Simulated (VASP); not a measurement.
# KPbO3 (Pm-3m) in VASP: notebook

One crystal, KPbO3, is run at these levels: PBEsol; tasks: single point.

Everything below comes from runs of VASP 6.6.1. Logs are shortened: lines on timing, memory, paths and dates and some standing lists are left out, and cuts for length are marked.

### Step 1. Starting point

The structure is cubic, space group Pm-3m (No. 221). The conventional cell has a = 4.282 Å, b = 4.282 Å, c = 4.282 Å, α = 90.00°, β = 90.00°, γ = 90.00°. K (site symmetry m-3m) has 12 O at 3.03 Å as nearest neighbours. Pb (site symmetry m-3m) is surrounded by 6 O at 2.14 Å. O (site symmetry 4/mmm) has 2 Pb at 2.14 Å as nearest neighbours.

The cell comes from a database or a generator and needn't be the stable form of this composition.

### Step 2. Single point, PBEsol

File INCAR:

```
ALGO     = Normal         # electronic algorithm
EDIFF    = 1E-6           # SCF threshold, eV
ENCUT    = 520            # plane-wave cutoff, eV
GGA      = PS             # functional
ISIF     = 2              # what is computed and relaxed
ISMEAR   = -1             # smearing method
LASPH    = True           # aspherical terms in the spheres
LCHARG   = False          # write CHGCAR
LREAL    = False          # projectors in reciprocal space
LWAVE    = False          # write WAVECAR
NBANDS   = 28             # bands
NELM     = 100            # most SCF steps
PREC     = Accurate       # precision mode
SIGMA    = 0.3            # smearing width, eV
```

File KPOINTS:

```
k-points
0
Gamma
  5 5 5
```

File POSCAR:

```
KPbO3
1.0
    4.2818383806      0.0000000000      0.0000000000
    0.0000000000      4.2818383806      0.0000000000
    0.0000000000      0.0000000000      4.2818383806
K Pb O
1 1 3
Direct
    0.0000000000      0.0000000000      0.0000000000
    0.5000000000      0.5000000000      0.5000000000
    0.5000000000      0.5000000000      0.0000000000
    0.5000000000      0.0000000000      0.5000000000
    0.0000000000      0.5000000000      0.5000000000
```

Potentials or basis: VASP PAW PBE potentials, release 64 (K_sv, Pb_d, O).

Run with:

```
$ cat potpaw_PBE.64/K_sv/POTCAR potpaw_PBE.64/Pb_d/POTCAR potpaw_PBE.64/O/POTCAR > POTCAR
$ mpirun -np 1 vasp_std > vasp.out
```

OUTCAR:

```text
EDIFF = 1E-6
   ENCUT = 520
   GGA = PS
   ISIF = 2
   ISMEAR = -1
   LASPH = True
   LREAL = False
   NELM = 100
   PREC = Accurate

 ion  position               nearest neighbor table
   1  0.000  0.000  0.000-   2 3.71   2 3.71   2 3.71   2 3.71   2 3.71   2 3.71   2 3.71   2 3.71

   2  0.500  0.500  0.500-   3 2.14   4 2.14   5 2.14   3 2.14   4 2.14   5 2.14   1 3.71   1 3.71
                             1 3.71   1 3.71   1 3.71   1 3.71   1 3.71   1 3.71
   3  0.500  0.500  0.000-   2 2.14   2 2.14
   4  0.500  0.000  0.500-   2 2.14   2 2.14
   5  0.000  0.500  0.500-   2 2.14   2 2.14

  LATTYP: Found a simple cubic cell.
 ALAT       =     4.2818383806

  Lattice vectors:

 A1 = (   4.2818383806,   0.0000000000,   0.0000000000)
 A2 = (   0.0000000000,   4.2818383806,   0.0000000000)
 A3 = (   0.0000000000,   0.0000000000,   4.2818383806)

Analysis of symmetry for initial positions (statically):
=====================================================================
 Subroutine PRICEL returns:
 Original cell was already a primitive cell.

 Routine SETGRP: Setting up the symmetry group for a
 simple cubic supercell.

 Subroutine GETGRP returns: Found 48 space group operations
[... 9 lines left out ...]

 Routine SETGRP: Setting up the symmetry group for a
 simple cubic supercell.

 Subroutine GETGRP returns: Found 48 space group operations
[... 11 lines left out ...]
                                     Primitive cell

  volume of cell :      78.5038

  direct lattice vectors                    reciprocal lattice vectors
     4.281838381  0.000000000  0.000000000     0.233544546  0.000000000  0.000000000
     0.000000000  4.281838381  0.000000000     0.000000000  0.233544546  0.000000000
     0.000000000  0.000000000  4.281838381     0.000000000  0.000000000  0.233544546

  length of vectors
     4.281838381  4.281838381  4.281838381     0.233544546  0.233544546  0.233544546

  position of ions in fractional coordinates (direct lattice)
     0.000000000  0.000000000  0.000000000
     0.500000000  0.500000000  0.500000000
     0.500000000  0.500000000  0.000000000
     0.500000000  0.000000000  0.500000000
     0.000000000  0.500000000  0.500000000

  ion indices of the primitive-cell ions
   primitive index   ion index
                 1           1
                 2           2
                 3           3
                 4           4
[... 54 lines left out ...]
   LSORBIT =      F    spin-orbit coupling
   LASPH  =      T    aspherical Exc in radial PAW
   ENCUT  =  520.0 eV  38.22 Ry    6.18 a.u.   7.96  7.96  7.96*2*pi/ulx,y,z
   NELM   =    100;   NELMIN=  2; NELMDL= -5     # of ELM steps
   EDIFF  = 0.1E-05   stopping-criterion for ELM
   LREAL  =      F    real-space projection
   EDIFFG = 0.1E-04   stopping-criterion for IOM
   NSW    =      0    number of steps for IOM
   IBRION =     -1    ionic relax: 0-MD 1-quasi-New 2-CG
   NFREE  =      0    steps in history (QN), initial steepest desc. (CG)
   ISIF   =      2    stress and relaxation
   ISYM   =      2    0-nonsym 1-usesym 2-fastsym
   POTIM  = 0.5000    time-step for ionic-motion
   TEBEG  =    0.0;   TEEND  =   0.0 temperature during run
   PSTRESS=    0.0 pullay stress
   NELECT =      41.0000    total number of electrons
   NUPDOWN=      -1.0000    fix difference up-down
   EMIN   =  10.00;   EMAX   =-10.00  energy-range for DOS
   EFERMI =   0.00;   METHOD = LEGACY
   ISMEAR =    -1;   SIGMA  =   0.30  broadening in eV -4-tet -1-fermi 0-gaus
   EFERMI_NEDOS =   21; number of points for ismear=-14 and -15
   IALGO  =     38    algorithm
   IMIX   =      4    mixing-type and parameters
     AMIX     =   0.40;   BMIX     =  1.00
     AMIX_MAG =   1.60;   BMIX_MAG =  1.00
  volume/ion in A,a.u.               =      15.70       105.95
  Fermi-wavevector in a.u.,A,eV,Ry     =   1.318376  2.491369 23.648482  1.738114
  Thomas-Fermi vector in A             =   2.448350
   LORBIT       =      0    0 simple, 1 ext, 2 COOP (PROOUT), +10 PAW based schemes
   GGA     = PS    functional components
   LHFCALC =     F    Hartree Fock is set to
   AEXX    =    0.0000 exact exchange contribution
   IVDW    =     0    specifies the selected vdW correction
   LEPSILON=     F    determine dielectric tensor
   LRPA    =     F    only Hartree local field effects (RPA)
 non-spin polarized calculation
  energy-cutoff  :      520.00
  volume of cell :       78.50
 maximum number of plane-waves:      2139
 NGX is ok and might be reduce to    32
   NGX = 15   NGY = 15   NGZ = 15

 number of electron      40.9999993 magnetization

 Free energy of the ion-electron system (eV)
  ---------------------------------------------------
  ext. energy  EPLUGINS =         0.00000000
  ---------------------------------------------------
  free energy    TOTEN  =       -25.30581776 eV

  energy without entropy =      -24.42743053  energy(sigma->0) =      -24.86662414

 E-fermi :   1.7608     XC(G=0): -10.1287

 val. band max:        1.6305701202   @ k =   0.4000   0.4000   0.4000
 cond. band min:       2.2102911541   @ k =   0.2000   0.0000   0.0000
 fundamental gap:      0.5797210339
 Fermi energy:         1.7608009884

 k-point     1 :       0.0000    0.0000    0.0000
  band No.  band energies     occupation
      1     -25.5430      2.00000
      2     -15.9811      2.00000
      3     -15.9811      2.00000
      4     -15.7762      2.00000
      5     -13.3101      2.00000
      6     -13.3101      2.00000
[... 299 lines left out ...]
     27      12.7981      0.00000
     28      12.8017      0.00000

------------------------ aborting loop because EDIFF is reached ----------------------------------------

  FORCE on cell =-STRESS in cart. coord.  units (eV):
  Direction    XX          YY          ZZ          XY          YZ          ZX
  --------------------------------------------------------------------------------------
  -------------------------------------------------------------------------------------
  Total        0.4217308      0.4217308      0.4217308      0.0000000      0.0000000      0.0000000
  in kB        8.6070646      8.6070646      8.6070646      0.0000000      0.0000000      0.0000000
  external PRESSURE =       8.6070646 kB  Pullay stress =       0.0000000 kB

 VOLUME and BASIS-vectors are now :
 -----------------------------------------------------------------------------
  energy-cutoff  :      520.00
  volume of cell :       78.50
      direct lattice vectors                 reciprocal lattice vectors
     4.281838381  0.000000000  0.000000000     0.233544546  0.000000000  0.000000000
     0.000000000  4.281838381  0.000000000     0.000000000  0.233544546  0.000000000
     0.000000000  0.000000000  4.281838381     0.000000000  0.000000000  0.233544546

 POSITION                                       TOTAL-FORCE (eV/Angst)
 -----------------------------------------------------------------------------------
      0.00000      0.00000      0.00000         0.000000      0.000000      0.000000
      2.14092      2.14092      2.14092         0.000000      0.000000      0.000000
      2.14092      2.14092      0.00000         0.000000      0.000000      0.000000
      2.14092      0.00000      2.14092         0.000000      0.000000      0.000000
      0.00000      2.14092      2.14092         0.000000      0.000000      0.000000
 -----------------------------------------------------------------------------------
    total drift:                                0.000000     -0.000000     -0.000000

  FREE ENERGIE OF THE ION-ELECTRON SYSTEM (eV)
  ---------------------------------------------------
  free  energy   TOTEN  =       -25.3058177598 eV

  energy  without entropy=      -24.4274305270  energy(sigma->0) =      -24.86662414
```

OSZICAR:

```text
N       E                     dE             d eps       ncg     rms          rms(c)
DAV:   1     0.463529065053E+03    0.46353E+03   -0.20513E+04   560   0.160E+03
DAV:   2     0.187333235036E+02   -0.44480E+03   -0.42557E+03   632   0.447E+02
DAV:   3    -0.262312887806E+02   -0.44965E+02   -0.43905E+02   672   0.153E+02
DAV:   4    -0.283120823700E+02   -0.20808E+01   -0.20676E+01   904   0.322E+01
DAV:   5    -0.283719582267E+02   -0.59876E-01   -0.59846E-01   800   0.429E+00    0.995E+00
DAV:   6    -0.253472553647E+02    0.30247E+01   -0.11397E+01   832   0.385E+01    0.423E+00
DAV:   7    -0.253373542052E+02    0.99012E-02   -0.76257E-01   664   0.614E+00    0.260E+00
DAV:   8    -0.253163070076E+02    0.21047E-01   -0.20746E-01   756   0.405E+00    0.747E-01
DAV:   9    -0.253054697871E+02    0.10837E-01   -0.55099E-02   832   0.267E+00    0.179E-01
DAV:  10    -0.253057842761E+02   -0.31449E-03   -0.47393E-03   828   0.644E-01    0.724E-02
DAV:  11    -0.253058167591E+02   -0.32483E-04   -0.15227E-04   720   0.890E-02    0.338E-02
DAV:  12    -0.253058167969E+02   -0.37830E-07   -0.47399E-05   776   0.638E-02    0.399E-03
DAV:  13    -0.253058177598E+02   -0.96286E-06   -0.43110E-06   912   0.175E-02
   1 F= -.25305818E+02 E0= -.24866624E+02  d E =-.878387E+00
```

Run time: 12 s. Hardware: 1 thread of Intel Xeon Platinum 8559C (Emerald Rapids), shared host; peak memory 0.18 GiB.

What came out:

* Free energy: -25.3058 eV
* Pressure: 0.9 GPa
* Band gap on the k mesh: none (metal or under the smearing width)

Caveat: the PAW data sets were made with another functional, which shifts forces and pressure a little; an odd number of electrons without spin polarisation forces a metal; a magnetic or distorted state may lie lower.

### Step 3. Single point, PBEsol

This run uses another cell than the first one, of 16.14 Å³/atom, 1.028 times its volume.

File INCAR:

```
SYSTEM = KPbO3
PREC     = Accurate       ! precision mode
ENCUT    = 520            ! plane-wave cutoff, eV
EDIFF    = 1E-7           ! SCF threshold, eV
ISMEAR   = -1             ! smearing method
SIGMA    = 0.3            ! smearing width, eV
LREAL    = .False.        ! projectors in reciprocal space
LASPH    = .True.         ! aspherical terms in the spheres
NELM     = 60             ! most SCF steps
ALGO     = Normal         ! electronic algorithm
ISIF     = 2              ! what is computed and relaxed
LWAVE    = .False.        ! write WAVECAR
LCHARG   = .False.        ! write CHGCAR
GGA      = PS             ! functional
NBANDS   = 28             ! bands
```

File KPOINTS:

```
regular mesh
0
Gamma
  5 5 5
  0 0 0
```

POSCAR: that of step 2 with these lines changed.

```diff
@@ -2,5 +2,5 @@
 1.0
-    4.2818383806      0.0000000000      0.0000000000
-    0.0000000000      4.2818383806      0.0000000000
-    0.0000000000      0.0000000000      4.2818383806
+    4.3216717227      0.0000000000      0.0000000000
+    0.0000000000      4.3216717227      0.0000000000
+    0.0000000000      0.0000000000      4.3216717227
 K Pb O
```

Potentials or basis: VASP PAW PBE potentials, release 64 (K_sv, Pb_d, O).

Run with:

```
$ cat potpaw_PBE.64/K_sv/POTCAR potpaw_PBE.64/Pb_d/POTCAR potpaw_PBE.64/O/POTCAR > POTCAR
$ mpirun -np 1 vasp_std > vasp.out
```

OUTCAR:

```text
SYSTEM = KPbO3
   PREC = Accurate
   ENCUT = 520
   EDIFF = 1E-7
   ISMEAR = -1
   LREAL = .False.
   LASPH = .True.
   NELM = 60
   ISIF = 2
   GGA = PS

 ion  position               nearest neighbor table
   1  0.000  0.000  0.000-   2 3.74   2 3.74   2 3.74   2 3.74   2 3.74   2 3.74   2 3.74   2 3.74

   2  0.500  0.500  0.500-   3 2.16   4 2.16   5 2.16   3 2.16   4 2.16   5 2.16   1 3.74   1 3.74
                             1 3.74   1 3.74   1 3.74   1 3.74   1 3.74   1 3.74
   3  0.500  0.500  0.000-   2 2.16   2 2.16
[... 499 lines left out ...]
  -------------------------------------------------------------------------------------
  Total       -0.6593155     -0.6593155     -0.6593155      0.0000000      0.0000000     -0.0000000
  in kB      -13.0872546    -13.0872546    -13.0872546      0.0000000      0.0000000     -0.0000000
  external PRESSURE =     -13.0872546 kB  Pullay stress =       0.0000000 kB

 VOLUME and BASIS-vectors are now :
 -----------------------------------------------------------------------------
  energy-cutoff  :      520.00
  volume of cell :       80.72
      direct lattice vectors                 reciprocal lattice vectors
     4.321671723  0.000000000  0.000000000     0.231391939  0.000000000  0.000000000
     0.000000000  4.321671723  0.000000000     0.000000000  0.231391939  0.000000000
     0.000000000  0.000000000  4.321671723     0.000000000  0.000000000  0.231391939

 POSITION                                       TOTAL-FORCE (eV/Angst)
 -----------------------------------------------------------------------------------
      0.00000      0.00000      0.00000         0.000000      0.000000      0.000000
      2.16084      2.16084      2.16084         0.000000      0.000000      0.000000
      2.16084      2.16084      0.00000         0.000000      0.000000      0.000000
      2.16084      0.00000      2.16084         0.000000      0.000000      0.000000
      0.00000      2.16084      2.16084         0.000000      0.000000      0.000000
 -----------------------------------------------------------------------------------
    total drift:                                0.000000     -0.000000     -0.000000

  FREE ENERGIE OF THE ION-ELECTRON SYSTEM (eV)
  ---------------------------------------------------
  free  energy   TOTEN  =       -25.3049688301 eV

  energy  without entropy=      -24.4034813460  energy(sigma->0) =      -24.85422509
```

OSZICAR:

```text
N       E                     dE             d eps       ncg     rms          rms(c)
DAV:   1     0.445053127020E+03    0.44505E+03   -0.20819E+04   560   0.160E+03
DAV:   2     0.152809029860E+02   -0.42977E+03   -0.41137E+03   636   0.429E+02
DAV:   3    -0.265066019027E+02   -0.41788E+02   -0.40582E+02   684   0.145E+02
DAV:   4    -0.282698341586E+02   -0.17632E+01   -0.17543E+01   856   0.303E+01
DAV:   5    -0.283185108764E+02   -0.48677E-01   -0.48617E-01   820   0.388E+00    0.981E+00
DAV:   6    -0.253525694155E+02    0.29659E+01   -0.11181E+01   836   0.373E+01    0.418E+00
DAV:   7    -0.253363517240E+02    0.16218E-01   -0.75431E-01   664   0.614E+00    0.253E+00
DAV:   8    -0.253148109445E+02    0.21541E-01   -0.20573E-01   772   0.387E+00    0.723E-01
DAV:   9    -0.253046034830E+02    0.10207E-01   -0.51768E-02   820   0.252E+00    0.176E-01
DAV:  10    -0.253049338068E+02   -0.33032E-03   -0.45627E-03   828   0.652E-01    0.695E-02
DAV:  11    -0.253049638244E+02   -0.30018E-04   -0.17006E-04   732   0.910E-02    0.292E-02
DAV:  12    -0.253049679882E+02   -0.41638E-05   -0.28072E-05   808   0.432E-02    0.440E-03
DAV:  13    -0.253049686303E+02   -0.64206E-06   -0.24264E-06   876   0.164E-02    0.120E-03
DAV:  14    -0.253049687665E+02   -0.13623E-06   -0.12631E-07   600   0.262E-03    0.115E-03
DAV:  15    -0.253049688301E+02   -0.63621E-07   -0.48913E-08   420   0.370E-03
   1 F= -.25304969E+02 E0= -.24854225E+02  d E =-.901487E+00
```

Run time: 12 s. Hardware: 1 thread of Intel Xeon Platinum 8559C (Emerald Rapids), shared host; peak memory 0.18 GiB.

Results:

| Property | Result |
| --- | --- |
| Free energy | -25.3050 eV |
| Pressure | -1.3 GPa |
| Band gap on the k mesh | none (metal or under the smearing width) |

Caveat: the PAW data sets were made with another functional, which shifts forces and pressure a little; an odd number of electrons without spin polarisation forces a metal; a magnetic or distorted state may lie lower. The run has no spin-orbit coupling, so splittings on Pb are missing.

(Part 1 of 2 ends here.)
